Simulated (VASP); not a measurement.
# InP (Fm-3m) in VASP: notebook, part 3 of 7

VASP 6.6.1. The steps go on from the part before.

## Step 31: Equation of state, PBEsol, 20.59 Å³/atom

INCAR reads:

```
PREC = Accurate
ENCUT = 350
EDIFF = 1E-6
ISMEAR = 0
SIGMA = 0.05
LREAL = F
LASPH = T
NELM = 100
ALGO = Normal
ISIF = 2
LWAVE = F
LCHARG = F
GGA = PS
ADDGRID = F
```

KPOINTS reads:

```
Automatic mesh
0
Gamma
  5 5 5
```

POSCAR reads:

```
InP
1.0
    0.0000000000      2.7408640675      2.7408640675
    2.7408640675      0.0000000000      2.7408640675
    2.7408640675      2.7408640675      0.0000000000
In P
1 1
Direct
    0.0000000000      0.0000000000      0.0000000000
    0.5000000000      0.5000000000      0.5000000000
```

Started as:

```sh
$ cat potpaw_PBE.64/In_d/POTCAR potpaw_PBE.64/P/POTCAR > POTCAR
$ mpirun -np 1 vasp_std > vasp.out
```

Run time: 6 s. Hardware: 1 thread of Intel Xeon Platinum 8488C (Sapphire Rapids), shared host; peak memory 0.13 GiB.

The run converged, but some of its settings lie outside the range that counts as converged, so its numbers aren't taken as properties of the crystal.

Results:

```
Free energy            : -8.7693 eV
Pressure               : -1.1 GPa
Band gap on the k mesh : none (metal or under the smearing width)
```

Caveat: the k mesh is coarse (spacing up to 0.40 Å⁻¹), so the values aren't converged; the PAW data sets were made with another functional, which shifts forces and pressure a little.

## Step 32: Equation of state, PBEsol, 21.86 Å³/atom

INCAR is that of step 31.

KPOINTS is that of step 31.

POSCAR reads:

```
InP
1.0
    0.0000000000      2.7962499810      2.7962499810
    2.7962499810      0.0000000000      2.7962499810
    2.7962499810      2.7962499810      0.0000000000
In P
1 1
Direct
    0.0000000000      0.0000000000      0.0000000000
    0.5000000000      0.5000000000      0.5000000000
```

Started as:

```sh
$ cat potpaw_PBE.64/In_d/POTCAR potpaw_PBE.64/P/POTCAR > POTCAR
$ mpirun -np 1 vasp_std > vasp.out
```

Run time: 4.3 s. Hardware: 1 thread of Intel Xeon Platinum 8488C (Sapphire Rapids), shared host; peak memory 0.13 GiB.

These settings aren't checked as converged: the numbers below hold their error.

What came out:

| Quantity | Value |
| --- | --- |
| Free energy | -8.7209 eV |
| Pressure | -5.4 GPa |
| Band gap on the k mesh | none (metal or under the smearing width) |

Caveat: the k mesh is coarse (spacing up to 0.39 Å⁻¹), so the values aren't converged; the PAW data sets were made with another functional, which shifts forces and pressure a little.

## Step 33: Equation of state, PBEsol, 20.59 Å³/atom

INCAR: that of step 32 with these lines changed.

```diff
@@ -1,3 +1,3 @@
 PREC = Accurate
-ENCUT = 350
+ENCUT = 600
 EDIFF = 1E-6
```

KPOINTS reads:

```
Automatic mesh
0
Gamma
  4 4 4
```

POSCAR reads:

```
InP
1.0
    0.0000000000      2.7408640675      2.7408640675
    2.7408640675      0.0000000000      2.7408640675
    2.7408640675      2.7408640675      0.0000000000
In P
1 1
Direct
    0.0000000000      0.0000000000      0.0000000000
    0.5000000000      0.5000000000      0.5000000000
```

Potentials or basis: VASP PAW PBE potentials, release 64 (In_d, P).

Started as:

```sh
$ cat potpaw_PBE.64/In_d/POTCAR potpaw_PBE.64/P/POTCAR > POTCAR
$ mpirun -np 1 vasp_std > vasp.out
```

Run time: 10 s. Hardware: 1 thread of Intel Xeon Platinum 8488C (Sapphire Rapids), shared host; peak memory 0.16 GiB.

The run converged, but some of its settings lie outside the range that counts as converged, so its numbers aren't taken as properties of the crystal.

What came out:

```yaml
Free_energy: -8.5108 eV
Pressure: -0.9 GPa
Band_gap_on_the_k_mesh: none (metal or under the smearing width)
```

Caveat: the k mesh is coarse (spacing up to 0.50 Å⁻¹), so the values aren't converged; the PAW data sets were made with another functional, which shifts forces and pressure a little.

## Step 34: Equation of state, PBEsol, 21.86 Å³/atom

INCAR is that of step 33.

KPOINTS is that of step 33.

POSCAR reads:

```
InP
1.0
    0.0000000000      2.7962499810      2.7962499810
    2.7962499810      0.0000000000      2.7962499810
    2.7962499810      2.7962499810      0.0000000000
In P
1 1
Direct
    0.0000000000      0.0000000000      0.0000000000
    0.5000000000      0.5000000000      0.5000000000
```

Started as:

```sh
$ cat potpaw_PBE.64/In_d/POTCAR potpaw_PBE.64/P/POTCAR > POTCAR
$ mpirun -np 1 vasp_std > vasp.out
```

Wall time 8.8 s (1 thread of Intel Xeon Platinum 8488C (Sapphire Rapids), shared host); peak memory 0.17 GiB.

These settings aren't checked as converged: the numbers below hold their error.

What came out:

* Free energy: -8.4624 eV
* Pressure: -4.7 GPa
* Band gap on the k mesh: none (metal or under the smearing width)

Caveat: the k mesh is coarse (spacing up to 0.49 Å⁻¹), so the values aren't converged; the PAW data sets were made with another functional, which shifts forces and pressure a little.

## Step 35: Equation of state, PBEsol, 20.59 Å³/atom

INCAR: that of step 34 with these lines changed.

```diff
@@ -1,3 +1,3 @@
 PREC = Accurate
-ENCUT = 600
+ENCUT = 400
 EDIFF = 1E-6
```

KPOINTS reads:

```
Automatic mesh
0
Gamma
  5 5 5
```

POSCAR reads:

```
InP
1.0
    0.0000000000      2.7408640675      2.7408640675
    2.7408640675      0.0000000000      2.7408640675
    2.7408640675      2.7408640675      0.0000000000
In P
1 1
Direct
    0.0000000000      0.0000000000      0.0000000000
    0.5000000000      0.5000000000      0.5000000000
```

Started as:

```sh
$ cat potpaw_PBE.64/In_d/POTCAR potpaw_PBE.64/P/POTCAR > POTCAR
$ mpirun -np 1 vasp_std > vasp.out
```

It took 10 s on 1 thread of Intel Xeon Platinum 8488C (Sapphire Rapids), shared host; peak memory 0.14 GiB.

These settings aren't checked as converged: the numbers below hold their error.

Results:

```yaml
Free_energy: -8.7708 eV
Pressure: -0.9 GPa
Band_gap_on_the_k_mesh: none (metal or under the smearing width)
```

Caveat: the k mesh is coarse (spacing up to 0.40 Å⁻¹), so the values aren't converged; the PAW data sets were made with another functional, which shifts forces and pressure a little.

## Step 36: Equation of state, PBEsol, 21.86 Å³/atom

INCAR is that of step 35.

KPOINTS is that of step 35.

POSCAR reads:

```
InP
1.0
    0.0000000000      2.7962499810      2.7962499810
    2.7962499810      0.0000000000      2.7962499810
    2.7962499810      2.7962499810      0.0000000000
In P
1 1
Direct
    0.0000000000      0.0000000000      0.0000000000
    0.5000000000      0.5000000000      0.5000000000
```

Potentials or basis: VASP PAW PBE potentials, release 64 (In_d, P).

Started as:

```sh
$ cat potpaw_PBE.64/In_d/POTCAR potpaw_PBE.64/P/POTCAR > POTCAR
$ mpirun -np 1 vasp_std > vasp.out
```

Run time: 6.4 s. Hardware: 1 thread of Intel Xeon Platinum 8488C (Sapphire Rapids), shared host; peak memory 0.14 GiB.

The run converged, but some of its settings lie outside the range that counts as converged, so its numbers aren't taken as properties of the crystal.

Results:

```yaml
Free_energy: -8.7225 eV
Pressure: -5.1 GPa
Band_gap_on_the_k_mesh: none (metal or under the smearing width)
```

Caveat: the k mesh is coarse (spacing up to 0.39 Å⁻¹), so the values aren't converged; the PAW data sets were made with another functional, which shifts forces and pressure a little.

## Step 37: Equation of state, PBEsol, 20.59 Å³/atom

INCAR: that of step 36 with these lines changed.

```diff
@@ -4,3 +4,3 @@
 ISMEAR = 0
-SIGMA = 0.05
+SIGMA = 0.5
 LREAL = F
```

KPOINTS is that of step 36.

POSCAR reads:

```
InP
1.0
    0.0000000000      2.7408640675      2.7408640675
    2.7408640675      0.0000000000      2.7408640675
    2.7408640675      2.7408640675      0.0000000000
In P
1 1
Direct
    0.0000000000      0.0000000000      0.0000000000
    0.5000000000      0.5000000000      0.5000000000
```

Started as:

```sh
$ cat potpaw_PBE.64/In_d/POTCAR potpaw_PBE.64/P/POTCAR > POTCAR
$ mpirun -np 1 vasp_std > vasp.out
```

It took 11 s on 1 thread of Intel Xeon Platinum 8488C (Sapphire Rapids), shared host; peak memory 0.14 GiB.

These settings aren't checked as converged: the numbers below hold their error.

Results:

```
Free energy            : -8.8297 eV
Pressure               : -0.7 GPa
Band gap on the k mesh : none (metal or under the smearing width)
```

Caveat: the k mesh is coarse (spacing up to 0.40 Å⁻¹), so the values aren't converged; the PAW data sets were made with another functional, which shifts forces and pressure a little.

## Step 38: Equation of state, PBEsol, 21.86 Å³/atom

INCAR is that of step 37.

KPOINTS is that of step 37.

POSCAR reads:

```
InP
1.0
    0.0000000000      2.7962499810      2.7962499810
    2.7962499810      0.0000000000      2.7962499810
    2.7962499810      2.7962499810      0.0000000000
In P
1 1
Direct
    0.0000000000      0.0000000000      0.0000000000
    0.5000000000      0.5000000000      0.5000000000
```

Started as:

```sh
$ cat potpaw_PBE.64/In_d/POTCAR potpaw_PBE.64/P/POTCAR > POTCAR
$ mpirun -np 1 vasp_std > vasp.out
```

Run time: 6.8 s. Hardware: 1 thread of Intel Xeon Platinum 8488C (Sapphire Rapids), shared host; peak memory 0.14 GiB.

These settings aren't checked as converged: the numbers below hold their error.

Results:

- Free energy: -8.7859 eV
- Pressure: -4.7 GPa
- Band gap on the k mesh: none (metal or under the smearing width)

Caveat: the k mesh is coarse (spacing up to 0.39 Å⁻¹), so the values aren't converged; the PAW data sets were made with another functional, which shifts forces and pressure a little.

## Step 39: Equation of state, PBEsol, 20.59 Å³/atom

INCAR: that of step 38 with these lines changed.

```diff
@@ -4,3 +4,3 @@
 ISMEAR = 0
-SIGMA = 0.5
+SIGMA = 0.2
 LREAL = F
```

KPOINTS is that of step 38.

POSCAR reads:

```
InP
1.0
    0.0000000000      2.7408640675      2.7408640675
    2.7408640675      0.0000000000      2.7408640675
    2.7408640675      2.7408640675      0.0000000000
In P
1 1
Direct
    0.0000000000      0.0000000000      0.0000000000
    0.5000000000      0.5000000000      0.5000000000
```

Potentials or basis: VASP PAW PBE potentials, release 64 (In_d, P).

Started as:

```sh
$ cat potpaw_PBE.64/In_d/POTCAR potpaw_PBE.64/P/POTCAR > POTCAR
$ mpirun -np 1 vasp_std > vasp.out
```

It took 5.8 s on 1 thread of Intel Xeon Platinum 8488C (Sapphire Rapids), shared host; peak memory 0.14 GiB.

The run converged, but some of its settings lie outside the range that counts as converged, so its numbers aren't taken as properties of the crystal.

What came out:

```yaml
Free_energy: -8.7826 eV
Pressure: -0.8 GPa
Band_gap_on_the_k_mesh: none (metal or under the smearing width)
```

Caveat: the k mesh is coarse (spacing up to 0.40 Å⁻¹), so the values aren't converged; the PAW data sets were made with another functional, which shifts forces and pressure a little.

## Step 40: Equation of state, PBEsol, 21.86 Å³/atom

INCAR is that of step 39.

KPOINTS is that of step 39.

POSCAR reads:

```
InP
1.0
    0.0000000000      2.7962499810      2.7962499810
    2.7962499810      0.0000000000      2.7962499810
    2.7962499810      2.7962499810      0.0000000000
In P
1 1
Direct
    0.0000000000      0.0000000000      0.0000000000
    0.5000000000      0.5000000000      0.5000000000
```

Started as:

```sh
$ cat potpaw_PBE.64/In_d/POTCAR potpaw_PBE.64/P/POTCAR > POTCAR
$ mpirun -np 1 vasp_std > vasp.out
```

Run time: 6.3 s. Hardware: 1 thread of Intel Xeon Platinum 8488C (Sapphire Rapids), shared host; peak memory 0.14 GiB.

These settings aren't checked as converged: the numbers below hold their error.

Results:

```yaml
Free_energy: -8.7349 eV
Pressure: -5.0 GPa
Band_gap_on_the_k_mesh: none (metal or under the smearing width)
```

Caveat: the k mesh is coarse (spacing up to 0.39 Å⁻¹), so the values aren't converged; the PAW data sets were made with another functional, which shifts forces and pressure a little.

## Step 41: Equation of state, PBEsol, 20.59 Å³/atom

INCAR: that of step 40 with these lines changed.

```diff
@@ -4,3 +4,3 @@
 ISMEAR = 0
-SIGMA = 0.2
+SIGMA = 0.1
 LREAL = F
```

KPOINTS is that of step 40.

POSCAR reads:

```
InP
1.0
    0.0000000000      2.7408640675      2.7408640675
    2.7408640675      0.0000000000      2.7408640675
    2.7408640675      2.7408640675      0.0000000000
In P
1 1
Direct
    0.0000000000      0.0000000000      0.0000000000
    0.5000000000      0.5000000000      0.5000000000
```

Started as:

```sh
$ cat potpaw_PBE.64/In_d/POTCAR potpaw_PBE.64/P/POTCAR > POTCAR
$ mpirun -np 1 vasp_std > vasp.out
```

Run time: 6 s. Hardware: 1 thread of Intel Xeon Platinum 8488C (Sapphire Rapids), shared host; peak memory 0.15 GiB.

The run converged, but some of its settings lie outside the range that counts as converged, so its numbers aren't taken as properties of the crystal.

Results:

```
Free energy            : -8.7742 eV
Pressure               : -0.9 GPa
Band gap on the k mesh : none (metal or under the smearing width)
```

Caveat: the k mesh is coarse (spacing up to 0.40 Å⁻¹), so the values aren't converged; the PAW data sets were made with another functional, which shifts forces and pressure a little.

## Step 42: Equation of state, PBEsol, 21.86 Å³/atom

INCAR is that of step 41.

KPOINTS is that of step 41.

POSCAR reads:

```
InP
1.0
    0.0000000000      2.7962499810      2.7962499810
    2.7962499810      0.0000000000      2.7962499810
    2.7962499810      2.7962499810      0.0000000000
In P
1 1
Direct
    0.0000000000      0.0000000000      0.0000000000
    0.5000000000      0.5000000000      0.5000000000
```

Potentials or basis: VASP PAW PBE potentials, release 64 (In_d, P).

Started as:

```sh
$ cat potpaw_PBE.64/In_d/POTCAR potpaw_PBE.64/P/POTCAR > POTCAR
$ mpirun -np 1 vasp_std > vasp.out
```

Run time: 6.8 s. Hardware: 1 thread of Intel Xeon Platinum 8488C (Sapphire Rapids), shared host; peak memory 0.14 GiB.

The run converged, but some of its settings lie outside the range that counts as converged, so its numbers aren't taken as properties of the crystal.

Results:

| Quantity | Value |
| --- | --- |
| Free energy | -8.7260 eV |
| Pressure | -5.1 GPa |
| Band gap on the k mesh | none (metal or under the smearing width) |

Caveat: the k mesh is coarse (spacing up to 0.39 Å⁻¹), so the values aren't converged; the PAW data sets were made with another functional, which shifts forces and pressure a little.

## Step 43: Equation of state, PBEsol, 20.59 Å³/atom

INCAR: that of step 42 with these lines changed.

```diff
@@ -4,3 +4,3 @@
 ISMEAR = 0
-SIGMA = 0.1
+SIGMA = 0.01
 LREAL = F
```

KPOINTS is that of step 42.

POSCAR reads:

```
InP
1.0
    0.0000000000      2.7408640675      2.7408640675
    2.7408640675      0.0000000000      2.7408640675
    2.7408640675      2.7408640675      0.0000000000
In P
1 1
Direct
    0.0000000000      0.0000000000      0.0000000000
    0.5000000000      0.5000000000      0.5000000000
```

Started as:

```sh
$ cat potpaw_PBE.64/In_d/POTCAR potpaw_PBE.64/P/POTCAR > POTCAR
$ mpirun -np 1 vasp_std > vasp.out
```

Run time: 7.5 s. Hardware: 1 thread of Intel Xeon Platinum 8488C (Sapphire Rapids), shared host; peak memory 0.14 GiB.

The run converged, but some of its settings lie outside the range that counts as converged, so its numbers aren't taken as properties of the crystal.

What came out:

| Property | Result |
| --- | --- |
| Free energy | -8.7680 eV |
| Pressure | -0.9 GPa |
| Band gap on the k mesh | none (metal or under the smearing width) |

Caveat: the k mesh is coarse (spacing up to 0.40 Å⁻¹), so the values aren't converged; the PAW data sets were made with another functional, which shifts forces and pressure a little.

## Step 44: Equation of state, PBEsol, 21.86 Å³/atom

INCAR is that of step 43.

KPOINTS is that of step 43.

POSCAR reads:

```
InP
1.0
    0.0000000000      2.7962499810      2.7962499810
    2.7962499810      0.0000000000      2.7962499810
    2.7962499810      2.7962499810      0.0000000000
In P
1 1
Direct
    0.0000000000      0.0000000000      0.0000000000
    0.5000000000      0.5000000000      0.5000000000
```

Started as:

```sh
$ cat potpaw_PBE.64/In_d/POTCAR potpaw_PBE.64/P/POTCAR > POTCAR
$ mpirun -np 1 vasp_std > vasp.out
```

Run time: 6.7 s. Hardware: 1 thread of Intel Xeon Platinum 8488C (Sapphire Rapids), shared host; peak memory 0.14 GiB.

These settings aren't checked as converged: the numbers below hold their error.

Results:

| Property | Result |
| --- | --- |
| Free energy | -8.7198 eV |
| Pressure | -5.1 GPa |
| Band gap on the k mesh | none (metal or under the smearing width) |

Caveat: the k mesh is coarse (spacing up to 0.39 Å⁻¹), so the values aren't converged; the PAW data sets were made with another functional, which shifts forces and pressure a little.

## Step 45: Equation of state, PBEsol, 20.59 Å³/atom

INCAR reads:

```
PREC = Low
ENCUT = 400
EDIFF = 1E-6
ISMEAR = 0
SIGMA = 0.05
LREAL = F
LASPH = T
NELM = 100
ALGO = Normal
ISIF = 2
LWAVE = F
LCHARG = F
GGA = PS
ADDGRID = F
```

KPOINTS is that of step 44.

POSCAR reads:

```
InP
1.0
    0.0000000000      2.7408640675      2.7408640675
    2.7408640675      0.0000000000      2.7408640675
    2.7408640675      2.7408640675      0.0000000000
In P
1 1
Direct
    0.0000000000      0.0000000000      0.0000000000
    0.5000000000      0.5000000000      0.5000000000
```

Potentials or basis: VASP PAW PBE potentials, release 64 (In_d, P).

Started as:

```sh
$ cat potpaw_PBE.64/In_d/POTCAR potpaw_PBE.64/P/POTCAR > POTCAR
$ mpirun -np 1 vasp_std > vasp.out
```

Run time: 3.4 s. Hardware: 1 thread of Intel Xeon Platinum 8488C (Sapphire Rapids), shared host; peak memory 0.1 GiB.

These settings aren't checked as converged: the numbers below hold their error.

What came out:

```yaml
Free_energy: -8.7693 eV
Pressure: -0.8 GPa
Band_gap_on_the_k_mesh: none (metal or under the smearing width)
```

Caveat: the k mesh is coarse (spacing up to 0.40 Å⁻¹), so the values aren't converged; the PAW data sets were made with another functional, which shifts forces and pressure a little.

## Step 46: Equation of state, PBEsol, 21.86 Å³/atom

INCAR is that of step 45.

KPOINTS is that of step 45.

POSCAR reads:

```
InP
1.0
    0.0000000000      2.7962499810      2.7962499810
    2.7962499810      0.0000000000      2.7962499810
    2.7962499810      2.7962499810      0.0000000000
In P
1 1
Direct
    0.0000000000      0.0000000000      0.0000000000
    0.5000000000      0.5000000000      0.5000000000
```

Started as:

```sh
$ cat potpaw_PBE.64/In_d/POTCAR potpaw_PBE.64/P/POTCAR > POTCAR
$ mpirun -np 1 vasp_std > vasp.out
```

Wall time 4.4 s (1 thread of Intel Xeon Platinum 8488C (Sapphire Rapids), shared host); peak memory 0.11 GiB.

The run converged, but some of its settings lie outside the range that counts as converged, so its numbers aren't taken as properties of the crystal.

Results:

| Quantity | Value |
| --- | --- |
| Free energy | -8.7224 eV |
| Pressure | -4.9 GPa |
| Band gap on the k mesh | none (metal or under the smearing width) |

Caveat: the k mesh is coarse (spacing up to 0.39 Å⁻¹), so the values aren't converged; the PAW data sets were made with another functional, which shifts forces and pressure a little.

## Step 47: Equation of state, PBEsol, 20.59 Å³/atom

INCAR: that of step 46 with these lines changed.

```diff
@@ -1,2 +1,2 @@
-PREC = Low
+PREC = Normal
 ENCUT = 400
```

KPOINTS is that of step 46.

POSCAR reads:

```
InP
1.0
    0.0000000000      2.7408640675      2.7408640675
    2.7408640675      0.0000000000      2.7408640675
    2.7408640675      2.7408640675      0.0000000000
In P
1 1
Direct
    0.0000000000      0.0000000000      0.0000000000
    0.5000000000      0.5000000000      0.5000000000
```

Started as:

```sh
$ cat potpaw_PBE.64/In_d/POTCAR potpaw_PBE.64/P/POTCAR > POTCAR
$ mpirun -np 1 vasp_std > vasp.out
```

Run time: 5 s. Hardware: 1 thread of Intel Xeon Platinum 8488C (Sapphire Rapids), shared host; peak memory 0.12 GiB.

The run converged, but some of its settings lie outside the range that counts as converged, so its numbers aren't taken as properties of the crystal.

What came out:

```yaml
Free_energy: -8.7708 eV
Pressure: -0.9 GPa
Band_gap_on_the_k_mesh: none (metal or under the smearing width)
```

Caveat: the k mesh is coarse (spacing up to 0.40 Å⁻¹), so the values aren't converged; the PAW data sets were made with another functional, which shifts forces and pressure a little.

## Step 48: Equation of state, PBEsol, 21.86 Å³/atom

INCAR is that of step 47.

KPOINTS is that of step 47.

POSCAR reads:

```
InP
1.0
    0.0000000000      2.7962499810      2.7962499810
    2.7962499810      0.0000000000      2.7962499810
    2.7962499810      2.7962499810      0.0000000000
In P
1 1
Direct
    0.0000000000      0.0000000000      0.0000000000
    0.5000000000      0.5000000000      0.5000000000
```

Potentials or basis: VASP PAW PBE potentials, release 64 (In_d, P).

Started as:

```sh
$ cat potpaw_PBE.64/In_d/POTCAR potpaw_PBE.64/P/POTCAR > POTCAR
$ mpirun -np 1 vasp_std > vasp.out
```

It took 4.1 s on 1 thread of Intel Xeon Platinum 8488C (Sapphire Rapids), shared host; peak memory 0.12 GiB.

These settings aren't checked as converged: the numbers below hold their error.

Results:

| Item | Value |
| --- | --- |
| Free energy | -8.7227 eV |
| Pressure | -5.1 GPa |
| Band gap on the k mesh | none (metal or under the smearing width) |

Caveat: the k mesh is coarse (spacing up to 0.39 Å⁻¹), so the values aren't converged; the PAW data sets were made with another functional, which shifts forces and pressure a little.

[end of part 3 of 7]
